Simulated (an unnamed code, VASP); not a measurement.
# Cross-check of AgBr between VASP and the unnamed code

Aim: how closely do two programs agree when they are given the same cell, functional and k mesh? The cell comes out of the VASP series on this material, whose earlier steps may have relaxed, scaled or displaced it; both programs get it as it stands.

Program: the unnamed code. Level of theory: plane waves, with VASP 6.6.1 beside it; zone-centre phonons at LDA. Results are calculated unless marked as measured.

**1. The structure**

The structure is cubic, space group F-43m (No. 216). The conventional cell has a = 6.240 Å, b = 6.240 Å, c = 6.240 Å, α = 90.00°, β = 90.00°, γ = 90.00°. Nearest to Ag lie 4 Br at 2.70 Å. Br has 4 Ag at 2.70 Å nearest. Farther neighbours and most contacts between anions are not listed.

**2. VASP: zone-centre phonons, LDA**

Second derivatives magnify differences that forces hide, and they need a tight electronic threshold.

Lines of VASP's logs that name or quote its potential files are left out.

The input, INCAR:

```
SYSTEM = AgBr
PREC = Accurate
ENCUT = 400
EDIFF = 1E-08
NELM = 100
ISMEAR = 0
SIGMA = 0.02
LREAL = .FALSE.
ALGO = Normal
GGA = CA
NBANDS = 15
LASPH = .TRUE.
LORBIT = 11
LWAVE = .FALSE.
LCHARG = .FALSE.
KPAR = 4
IBRION = 8
LEPSILON = .TRUE.
```

The input, POSCAR:

```
AgBr
1.0
    0.0000000000      3.1198960000      3.1198960000
    3.1198960000      0.0000000000      3.1198960000
    3.1198960000      3.1198960000      0.0000000000
Ag Br
1 1
Direct
    0.0000000000      0.0000000000      0.0000000000
    0.7500000000      0.7500000000      0.7500000000
```

The input, KPOINTS:

```
Automatic mesh
0
Gamma
12 12 12
0 0 0
```

PAW data sets: Ag and Br (LDA family, release 64).

The run is started by

```
> mpirun -np 4 vasp_std
```

Numbers of over 12 decimals in the logs are rounded to 6 here.

Log:

```text
[banner, memory and clock lines left out]
running    4 mpi-ranks, on    1 nodes
 distrk:  each k-point on    1 cores,    4 groups
 distr:  one band on    1 cores,    1 groups

 POSCAR found type information on POSCAR AgBr
 POSCAR found :  2 types and       2 ions
 LDA part: xc-table for (Slater(with rela. corr.)+CA(PZ))
 , standard interpolation
 POSCAR, INCAR and KPOINTS ok, starting setup
 FFT: planning ... GRIDC
 FFT: planning ... GRID_SOFT
 FFT: planning ... GRID
 WAVECAR not read
 entering main loop
       N       E                     dE             d eps       ncg     rms          rms(c)
DAV:   1     0.781047772619E+02    0.78105E+02   -0.70698E+03  2312   0.826E+02
DAV:   2    -0.333467549833E+01   -0.81439E+02   -0.76707E+02  2636   0.190E+02
DAV:   3    -0.636825840267E+01   -0.30336E+01   -0.30265E+01  2601   0.382E+01
DAV:   4    -0.638931090398E+01   -0.21053E-01   -0.21052E-01  2790   0.344E+00
DAV:   5    -0.638955345797E+01   -0.24255E-03   -0.24255E-03  2720   0.360E-01    0.516E+00
DAV:   6    -0.628661672239E+01    0.10294E+00   -0.21537E-01  2517   0.667E+00    0.371E+00
DAV:   7    -0.628124640475E+01    0.53703E-02   -0.54116E-02  2419   0.148E+00    0.153E+00
DAV:   8    -0.627945796795E+01    0.17884E-02   -0.29242E-03  2727   0.585E-01    0.250E-01
DAV:   9    -0.627935280466E+01    0.10516E-03   -0.46757E-04  2615   0.278E-01    0.360E-02
DAV:  10    -0.627936113286E+01   -0.83282E-05   -0.17719E-05  2748   0.498E-02    0.143E-02
DAV:  11    -0.627936415278E+01   -0.30199E-05   -0.40896E-06  2503   0.141E-02    0.369E-03
DAV:  12    -0.627936394304E+01    0.20973E-06   -0.56148E-07  2699   0.810E-03    0.126E-03
DAV:  13    -0.627936398248E+01   -0.39432E-07   -0.11989E-07  2531   0.262E-03    0.578E-04
DAV:  14    -0.627936398365E+01   -0.11698E-08   -0.31044E-09  1976   0.839E-04
   1 F= -.62793640E+01 E0= -.62793640E+01  d E =-.168515E-11
 Linear response reoptimize wavefunctions to high precision
DAV:   1    -0.627936398304E+01    0.60345E-09   -0.87654E-10  2067   0.416E-04
DAV:   2    -0.627936398304E+01    0.90949E-12   -0.20208E-10  1318   0.918E-05
 Linear response G [H, r] |phi>, progress :
  Direction:   1
       N       E                     dE             d eps       ncg     rms
RMM:   1    -0.849808161664E+02   -0.84981E+02   -0.43669E+01  5027   0.680E+01
RMM:   2    -0.763536953406E+02    0.86271E+01   -0.33160E+00  3521   0.133E+01
RMM:   3    -0.763772448717E+02   -0.23550E-01   -0.16710E-02  3624   0.124E+00
RMM:   4    -0.763792006303E+02   -0.19558E-02    0.44312E-04  3830   0.158E-01
RMM:   5    -0.763792645370E+02   -0.63907E-04    0.33914E-04  3888   0.268E-02
RMM:   6    -0.763792739481E+02   -0.94111E-05    0.26287E-04  3974   0.506E-03
RMM:   7    -0.763792741041E+02   -0.15596E-06    0.26593E-04  3916   0.128E-03
RMM:   8    -0.763792743639E+02   -0.25983E-06    0.25393E-04  3651   0.571E-04
RMM:   9    -0.763792744092E+02   -0.45362E-07    0.23065E-04  2598   0.448E-04
RMM:  10    -0.763792746538E+02   -0.24452E-06    0.11025E-04  2365   0.442E-04
RMM:  11    -0.763792722507E+02    0.24030E-05   -0.12977E-04  2248   0.441E-04
RMM:  12    -0.763792710870E+02    0.11637E-05   -0.11923E-04  2142   0.442E-04
 Linear response G [H, r] |phi>, progress :
  Direction:   2
       N       E                     dE             d eps       ncg     rms
RMM:   1    -0.842898149461E+02   -0.84290E+02   -0.45225E+01  4995   0.672E+01
RMM:   2    -0.779020081110E+02    0.63878E+01   -0.30786E+00  3487   0.127E+01
RMM:   3    -0.779267808618E+02   -0.24773E-01   -0.13813E-02  3630   0.119E+00
RMM:   4    -0.779287593530E+02   -0.19785E-02    0.24057E-05  3824   0.150E-01
RMM:   5    -0.779288232371E+02   -0.63884E-04   -0.14038E-04  3858   0.251E-02
RMM:   6    -0.779288375616E+02   -0.14324E-04   -0.26794E-04  3959   0.462E-03
RMM:   7    -0.779288365330E+02    0.10287E-05   -0.25772E-04  3915   0.113E-03
RMM:   8    -0.779288365906E+02   -0.57681E-07   -0.26232E-04  3528   0.483E-04
RMM:   9    -0.779288361893E+02    0.40139E-06   -0.26844E-04  2483   0.374E-04
RMM:  10    -0.779288337176E+02    0.24716E-05   -0.32158E-04  2291   0.369E-04
RMM:  11    -0.779288269613E+02    0.67563E-05   -0.49805E-04  2150   0.370E-04
RMM:  12    -0.779288310560E+02   -0.40947E-05   -0.29947E-04  2039   0.370E-04
 Linear response G [H, r] |phi>, progress :
  Direction:   3
       N       E                     dE             d eps       ncg     rms
RMM:   1    -0.797514074386E+02   -0.79751E+02    0.13673E+01  4939   0.693E+01
RMM:   2    -0.707892378667E+02    0.89622E+01   -0.41201E+00  3517   0.146E+01
RMM:   3    -0.708003385888E+02   -0.11101E-01   -0.40946E-02  3575   0.137E+00
RMM:   4    -0.708006045623E+02   -0.26597E-03   -0.58512E-04  3755   0.168E-01
RMM:   5    -0.708006100537E+02   -0.54915E-05   -0.13029E-05  3843   0.278E-02
RMM:   6    -0.708006105690E+02   -0.51523E-06   -0.33014E-06  3929   0.527E-03
RMM:   7    -0.708006103834E+02    0.18560E-06    0.44669E-04  3802   0.140E-03
[...]
RMM:   9    -0.708006105408E+02    0.40759E-07    0.46075E-04  2594   0.557E-04
RMM:  10    -0.708006104227E+02    0.11806E-06    0.33814E-04  2233   0.543E-04
RMM:  11    -0.708006105278E+02   -0.10508E-06    0.42848E-04  2159   0.550E-04
RMM:  12    -0.708006104302E+02    0.97583E-07    0.42967E-04  2020   0.542E-04
[...]
RMM:   6    -0.705512901659E+00   -0.46334E-03   -0.19966E-05 13912   0.257E-02    0.125E-02
RMM:   7    -0.705864954224E+00   -0.35205E-03   -0.35951E-06 14108   0.115E-02    0.277E-03
RMM:   8    -0.705899995636E+00   -0.35041E-04   -0.28819E-07 14282   0.363E-03    0.487E-04
RMM:   9    -0.705914228140E+00   -0.14233E-04   -0.29799E-07 14434   0.732E-04    0.253E-04
RMM:  10    -0.705914715382E+00   -0.48724E-06   -0.47514E-07 13680   0.244E-04    0.202E-05
RMM:  11    -0.705914486941E+00    0.22844E-06   -0.12544E-07  7952   0.455E-05    0.127E-05
RMM:  12    -0.705914307902E+00    0.17904E-06   -0.42802E-08  6000   0.456E-05    0.107E-06
 change of polarisation eV/A/(eV/A) component  1 :     1.345     0.188     0.099
 dielectric tensor                  component  1 :     5.008     0.561     0.295
 Linear response to external field, progress :
  Direction:   2
       N       E                     dE             d eps       ncg     rms          rms(c)
RMM:   1    -0.663708918328E+00   -0.66371E+00   -0.28475E+00 17691   0.328E+00
RMM:   2    -0.734136492308E+00   -0.70428E-01   -0.96982E-03 13783   0.531E-01    0.144E+00
RMM:   3    -0.691928532556E+00    0.42208E-01   -0.35450E-02 13324   0.940E-01    0.734E-01
RMM:   4    -0.697042671922E+00   -0.51141E-02   -0.32043E-02 13907   0.885E-01    0.147E-01
RMM:   5    -0.705051714036E+00   -0.80090E-02   -0.71282E-04 13871   0.167E-01    0.239E-02
RMM:   6    -0.705513672548E+00   -0.46196E-03   -0.21028E-05 13913   0.257E-02    0.125E-02
RMM:   7    -0.705866027568E+00   -0.35236E-03   -0.38428E-06 14097   0.115E-02    0.277E-03
RMM:   8    -0.705901119016E+00   -0.35091E-04   -0.25283E-08 14287   0.363E-03    0.485E-04
RMM:   9    -0.705915317763E+00   -0.14199E-04    0.14788E-06 14449   0.730E-04    0.253E-04
RMM:  10    -0.705915796821E+00   -0.47906E-06    0.65465E-07 13708   0.244E-04    0.202E-05
RMM:  11    -0.705915571265E+00    0.22556E-06    0.16037E-07  7956   0.453E-05    0.127E-05
RMM:  12    -0.705915393071E+00    0.17819E-06   -0.22132E-08  6039   0.455E-05    0.109E-06
 change of polarisation eV/A/(eV/A) component  2 :     0.172     1.345     0.054
 dielectric tensor                  component  2 :     0.512     5.008     0.160
 Linear response to external field, progress :
  Direction:   3
       N       E                     dE             d eps       ncg     rms          rms(c)
RMM:   1    -0.664264438586E+00   -0.66426E+00   -0.28531E+00 17691   0.328E+00
RMM:   2    -0.734136096173E+00   -0.69872E-01   -0.96323E-03 13783   0.531E-01    0.144E+00
RMM:   3    -0.691926809507E+00    0.42209E-01   -0.35466E-02 13321   0.940E-01    0.734E-01
RMM:   4    -0.697039241224E+00   -0.51124E-02   -0.32082E-02 13907   0.886E-01    0.147E-01
RMM:   5    -0.705050523326E+00   -0.80113E-02   -0.71155E-04 13872   0.167E-01    0.239E-02
RMM:   6    -0.705513362213E+00   -0.46284E-03   -0.21318E-05 13913   0.257E-02    0.125E-02
RMM:   7    -0.705865136741E+00   -0.35177E-03   -0.39895E-06 14087   0.115E-02    0.277E-03
RMM:   8    -0.705900132299E+00   -0.34996E-04    0.57672E-08 14273   0.363E-03    0.486E-04
RMM:   9    -0.705914326038E+00   -0.14194E-04    0.11531E-06 14422   0.731E-04    0.253E-04
RMM:  10    -0.705914809592E+00   -0.48355E-06   -0.34178E-07 13708   0.244E-04    0.202E-05
RMM:  11    -0.705914586666E+00    0.22293E-06    0.81136E-08  7964   0.455E-05    0.127E-05
RMM:  12    -0.705914406530E+00    0.18014E-06    0.32032E-08  6013   0.457E-05    0.108E-06
 change of polarisation eV/A/(eV/A) component  3 :     0.133     0.154     1.345
 dielectric tensor                  component  3 :     0.396     0.459     5.008
 Linear response DOF=           2
 Linear response progress:
  Degree of freedom:   1/  2
       N       E                     dE             d eps       ncg     rms          rms(c)
RMM:   1    -0.307846423700E+00   -0.30785E+00   -0.21727E-01 13508   0.369E+00
RMM:   2    -0.305326549059E+00    0.25199E-02   -0.25168E-03 12632   0.375E-01    0.885E-02
RMM:   3    -0.305290498378E+00    0.36051E-04   -0.29963E-05 13989   0.418E-02    0.546E-02
RMM:   4    -0.305270371207E+00    0.20127E-04   -0.84953E-06 14588   0.187E-02    0.226E-03
RMM:   5    -0.305279227845E+00   -0.88566E-05   -0.15706E-07 14547   0.242E-03    0.131E-03
RMM:   6    -0.305286326426E+00   -0.70986E-05   -0.90720E-08 14499   0.150E-03    0.257E-04
RMM:   7    -0.305285955993E+00    0.37043E-06   -0.82394E-09 14883   0.309E-04    0.879E-05
RMM:   8    -0.305286339056E+00   -0.38306E-06   -0.52859E-09 14842   0.989E-05    0.176E-05
RMM:   9    -0.305286256817E+00    0.82239E-07   -0.45154E-09 14703   0.416E-05    0.363E-06
RMM:  10    -0.305286275756E+00   -0.18939E-07   -0.45651E-09 14960   0.200E-05    0.253E-06
RMM:  11    -0.305286274482E+00    0.12741E-08    0.24829E-09 12852   0.173E-05    0.541E-07
 first order change of Fermi-energy   0.91993E-01
 force on displaced ion       1 direction 1 :  -1.528   0.000   0.000
 Born effective charge ion    1 direction 1 :   1.330   0.000   0.000
 Linear response progress:
  Degree of freedom:   2/  2
       N       E                     dE             d eps       ncg     rms          rms(c)
RMM:   1    -0.140308825262E+00   -0.14031E+00    0.83485E-02 19865   0.191E+00
RMM:   2    -0.138882521830E+00    0.14263E-02   -0.21851E-03 12856   0.314E-01    0.104E-01
RMM:   3    -0.138941766618E+00   -0.59245E-04   -0.43716E-05 13917   0.442E-02    0.577E-02
RMM:   4    -0.139043198994E+00   -0.10143E-03   -0.17403E-05 14083   0.271E-02    0.631E-03
RMM:   5    -0.139056993240E+00   -0.13794E-04   -0.38823E-07 14042   0.391E-03    0.178E-03
RMM:   6    -0.139054712646E+00    0.22806E-05   -0.12083E-07 14269   0.161E-03    0.448E-04
RMM:   7    -0.139053993309E+00    0.71934E-06    0.12270E-09 14210   0.385E-04    0.503E-05
RMM:   8    -0.139053943559E+00    0.49750E-07    0.23091E-09 14398   0.597E-05    0.355E-05
RMM:   9    -0.139053856983E+00    0.86576E-07    0.18933E-09 14212   0.329E-05    0.514E-06
RMM:  10    -0.139053888720E+00   -0.31737E-07    0.11725E-09 14447   0.148E-05    0.280E-06
RMM:  11    -0.139053899570E+00   -0.10850E-07    0.56435E-09 10420   0.114E-05    0.117E-06
RMM:  12    -0.139053902846E+00   -0.32764E-08    0.37442E-09  9146   0.111E-05    0.731E-08
 first order change of Fermi-energy  -0.92019E-01
 force on displaced ion       2 direction 1 :  -1.560   0.000   0.000
 Born effective charge ion    2 direction 1 :  -1.331   0.000   0.000
 Born effective charges drift removed
 Linear response finished
```

From OUTCAR (step 2):

```text
ion  position               nearest neighbor table
   1  0.000  0.000  0.000-   2 2.70   2 2.70   2 2.70   2 2.70
   2  0.750  0.750  0.750-   1 2.70   1 2.70   1 2.70   1 2.70

  LATTYP: Found a face centered cubic cell.
 ALAT       =     6.2397920000

 Subroutine GETGRP returns: Found 24 space group operations
 (whereof 24 operations were pure point group operations)

The static configuration has the point symmetry T_d .

 Found     72 irreducible k-points:

   k-points           NKPTS =     72   k-points in BZ     NKDIM =     72   number of bands    NBANDS=     15

   dimension x,y,z NGX =    30 NGY =   30 NGZ =   30
   dimension x,y,z NGXF=    60 NGYF=   60 NGZF=   60

   ENCUT  =  400.0 eV  29.40 Ry    5.42 a.u.   7.20  7.20  7.20*2*pi/ulx,y,z

   NELECT =      18.0000    total number of electrons

 k-points in reciprocal lattice and weights: Automatic mesh
   0.00000000  0.00000000  0.00000000       0.001
   0.08333333  0.00000000  0.00000000       0.005
   0.16666667  0.00000000  0.00000000       0.005
   0.25000000  0.00000000  0.00000000       0.005
   0.33333333  0.00000000  0.00000000       0.005
   0.41666667  0.00000000  0.00000000       0.005
   0.50000000  0.00000000  0.00000000       0.002
   0.08333333  0.08333333  0.00000000       0.003
   0.16666667  0.08333333  0.00000000       0.014
[...]
-0.33333333  0.50000000  0.16666667       0.007
  -0.25000000  0.50000000  0.25000000       0.003

 average (electrostatic) potential at core
       1 -76.1353       2 -70.1132

  Total       -1.3830703     -1.3830703     -1.3830703      0.0000000      0.0000000     -0.0000000
  in kB      -36.4841713    -36.4841713    -36.4841713      0.0000000      0.0000000     -0.0000000
  external PRESSURE =     -36.4841713 kB  Pullay stress =       0.0000000 kB

  energy-cutoff  :      400.00
  volume of cell :       60.74
      direct lattice vectors                 reciprocal lattice vectors
     0.000000000  3.119896000  3.119896000    -0.160261752  0.160261752  0.160261752
     3.119896000  0.000000000  3.119896000     0.160261752 -0.160261752  0.160261752
     3.119896000  3.119896000  0.000000000     0.160261752  0.160261752 -0.160261752

 POSITION                                       TOTAL-FORCE (eV/Angst)
 -----------------------------------------------------------------------------------
      0.00000      0.00000      0.00000        -0.000000     -0.000000     -0.000000
      4.67984      4.67984      4.67984         0.000000      0.000000      0.000000
 -----------------------------------------------------------------------------------
    total drift:                               -0.000000     -0.000000     -0.000000

 MACROSCOPIC STATIC DIELECTRIC TENSOR (including local field effects in DFT)
 ------------------------------------------------------
           5.008320    -0.000000    -0.000000
          -0.000000     5.008320     0.000000
          -0.000000     0.000000     5.008320
 ------------------------------------------------------

 PIEZOELECTRIC TENSOR (including local field effects)  for field in x, y, z        (C/m^2)
          XX          YY          ZZ          XY          YZ          ZX
  --------------------------------------------------------------------------------
  x     0.00000    -0.00000     0.00000     0.00000     0.36585     0.00000
  y    -0.00000    -0.00000    -0.00000     0.00000     0.00000     0.36585
  z    -0.00000     0.00000     0.00000     0.36585     0.00000     0.00000

 BORN EFFECTIVE CHARGES (including local field effects) (in |e|, cummulative output)
 ---------------------------------------------------------------------------------
 ion    1
    1     1.32939     0.00000    -0.00000
    2     0.00000     1.32939     0.00000
    3    -0.00000     0.00000     1.32939
 ion    2
    1    -1.32939    -0.00000     0.00000
    2     0.00000    -1.32939    -0.00000
    3     0.00000    -0.00000    -1.32939

 Eigenvectors and eigenvalues of the dynamical matrix
 ----------------------------------------------------

   1 f  =    2.869603 THz    18.030247 2PiTHz   95.719649 cm-1    11.867719 meV
             X         Y         Z           dx          dy          dz
      0.000000  0.000000  0.000000    -0.648501    0.000000    0.000000
      4.679844  4.679844  4.679844     0.761214    0.000000    0.000000

   2 f  =    2.869603 THz    18.030247 2PiTHz   95.719649 cm-1    11.867719 meV
             X         Y         Z           dx          dy          dz
      0.000000  0.000000  0.000000     0.000000   -0.648501    0.000000
      4.679844  4.679844  4.679844     0.000000    0.761214    0.000000

   3 f  =    2.869603 THz    18.030247 2PiTHz   95.719649 cm-1    11.867719 meV
             X         Y         Z           dx          dy          dz
      0.000000  0.000000  0.000000     0.000000    0.000000   -0.648501
      4.679844  4.679844  4.679844     0.000000    0.000000    0.761214

   4 f/i=    0.014474 THz     0.090940 2PiTHz    0.482784 cm-1     0.059858 meV
             X         Y         Z           dx          dy          dz
      0.000000  0.000000  0.000000    -0.761214    0.000000    0.000000
      4.679844  4.679844  4.679844    -0.648501    0.000000    0.000000

   5 f/i=    0.014474 THz     0.090940 2PiTHz    0.482784 cm-1     0.059858 meV
             X         Y         Z           dx          dy          dz
      0.000000  0.000000  0.000000     0.000000    0.761214    0.000000
      4.679844  4.679844  4.679844     0.000000    0.648501    0.000000

   6 f/i=    0.014474 THz     0.090940 2PiTHz    0.482784 cm-1     0.059858 meV
             X         Y         Z           dx          dy          dz
      0.000000  0.000000  0.000000     0.000000    0.000000    0.761214
      4.679844  4.679844  4.679844     0.000000    0.000000    0.648501

 MACROSCOPIC STATIC DIELECTRIC TENSOR IONIC CONTRIBUTION
 ------------------------------------------------------
           3.409539     0.000000    -0.000000
           0.000000     3.409539     0.000000
          -0.000000     0.000000     3.409539
 ------------------------------------------------------

 ELASTIC MODULI CONTR FROM IONIC RELAXATION (kBar)
 Direction    XX          YY          ZZ          XY          YZ          ZX
 --------------------------------------------------------------------------------
 XX          -0.0000     -0.0000     -0.0000     -0.0000      0.0000     -0.0000
 YY          -0.0000     -0.0000     -0.0000     -0.0000     -0.0000      0.0000
 ZZ          -0.0000     -0.0000     -0.0000     -0.0000     -0.0000     -0.0000
 XY          -0.0000     -0.0000     -0.0000    -98.3003      0.0000     -0.0000
 YZ           0.0000     -0.0000     -0.0000      0.0000    -98.3003      0.0000
 ZX          -0.0000      0.0000     -0.0000     -0.0000      0.0000    -98.3003
 --------------------------------------------------------------------------------

 PIEZOELECTRIC TENSOR IONIC CONTR  for field in x, y, z        (C/m^2)
          XX          YY          ZZ          XY          YZ          ZX
  --------------------------------------------------------------------------------
  x     0.00000    -0.00000    -0.00000     0.00000    -0.54475     0.00000
  y    -0.00000     0.00000    -0.00000    -0.00000     0.00000    -0.54475
  z    -0.00000    -0.00000    -0.00000    -0.54475     0.00000    -0.00000
```

With a direct gap this small, the dielectric response converges slowly with the mesh, so tensor and charges are uncertain; a mesh that holds the point of the least gap tends to give too large a tensor.

(Part 1 of 2 ends here.)

[Lines on the potential files, build, host, timing and source positions are cut from VASP's logs without a mark.]

[Logs are printed without paths, hosts, clocks, repeated set-up lines and the standing remarks that a program may print on its own settings, such as how far it seeks lower states.]

[Hosts, paths, dates, database ids (printed as entryN), source tags and the programs' standing remarks are cut or masked in the printed files.]
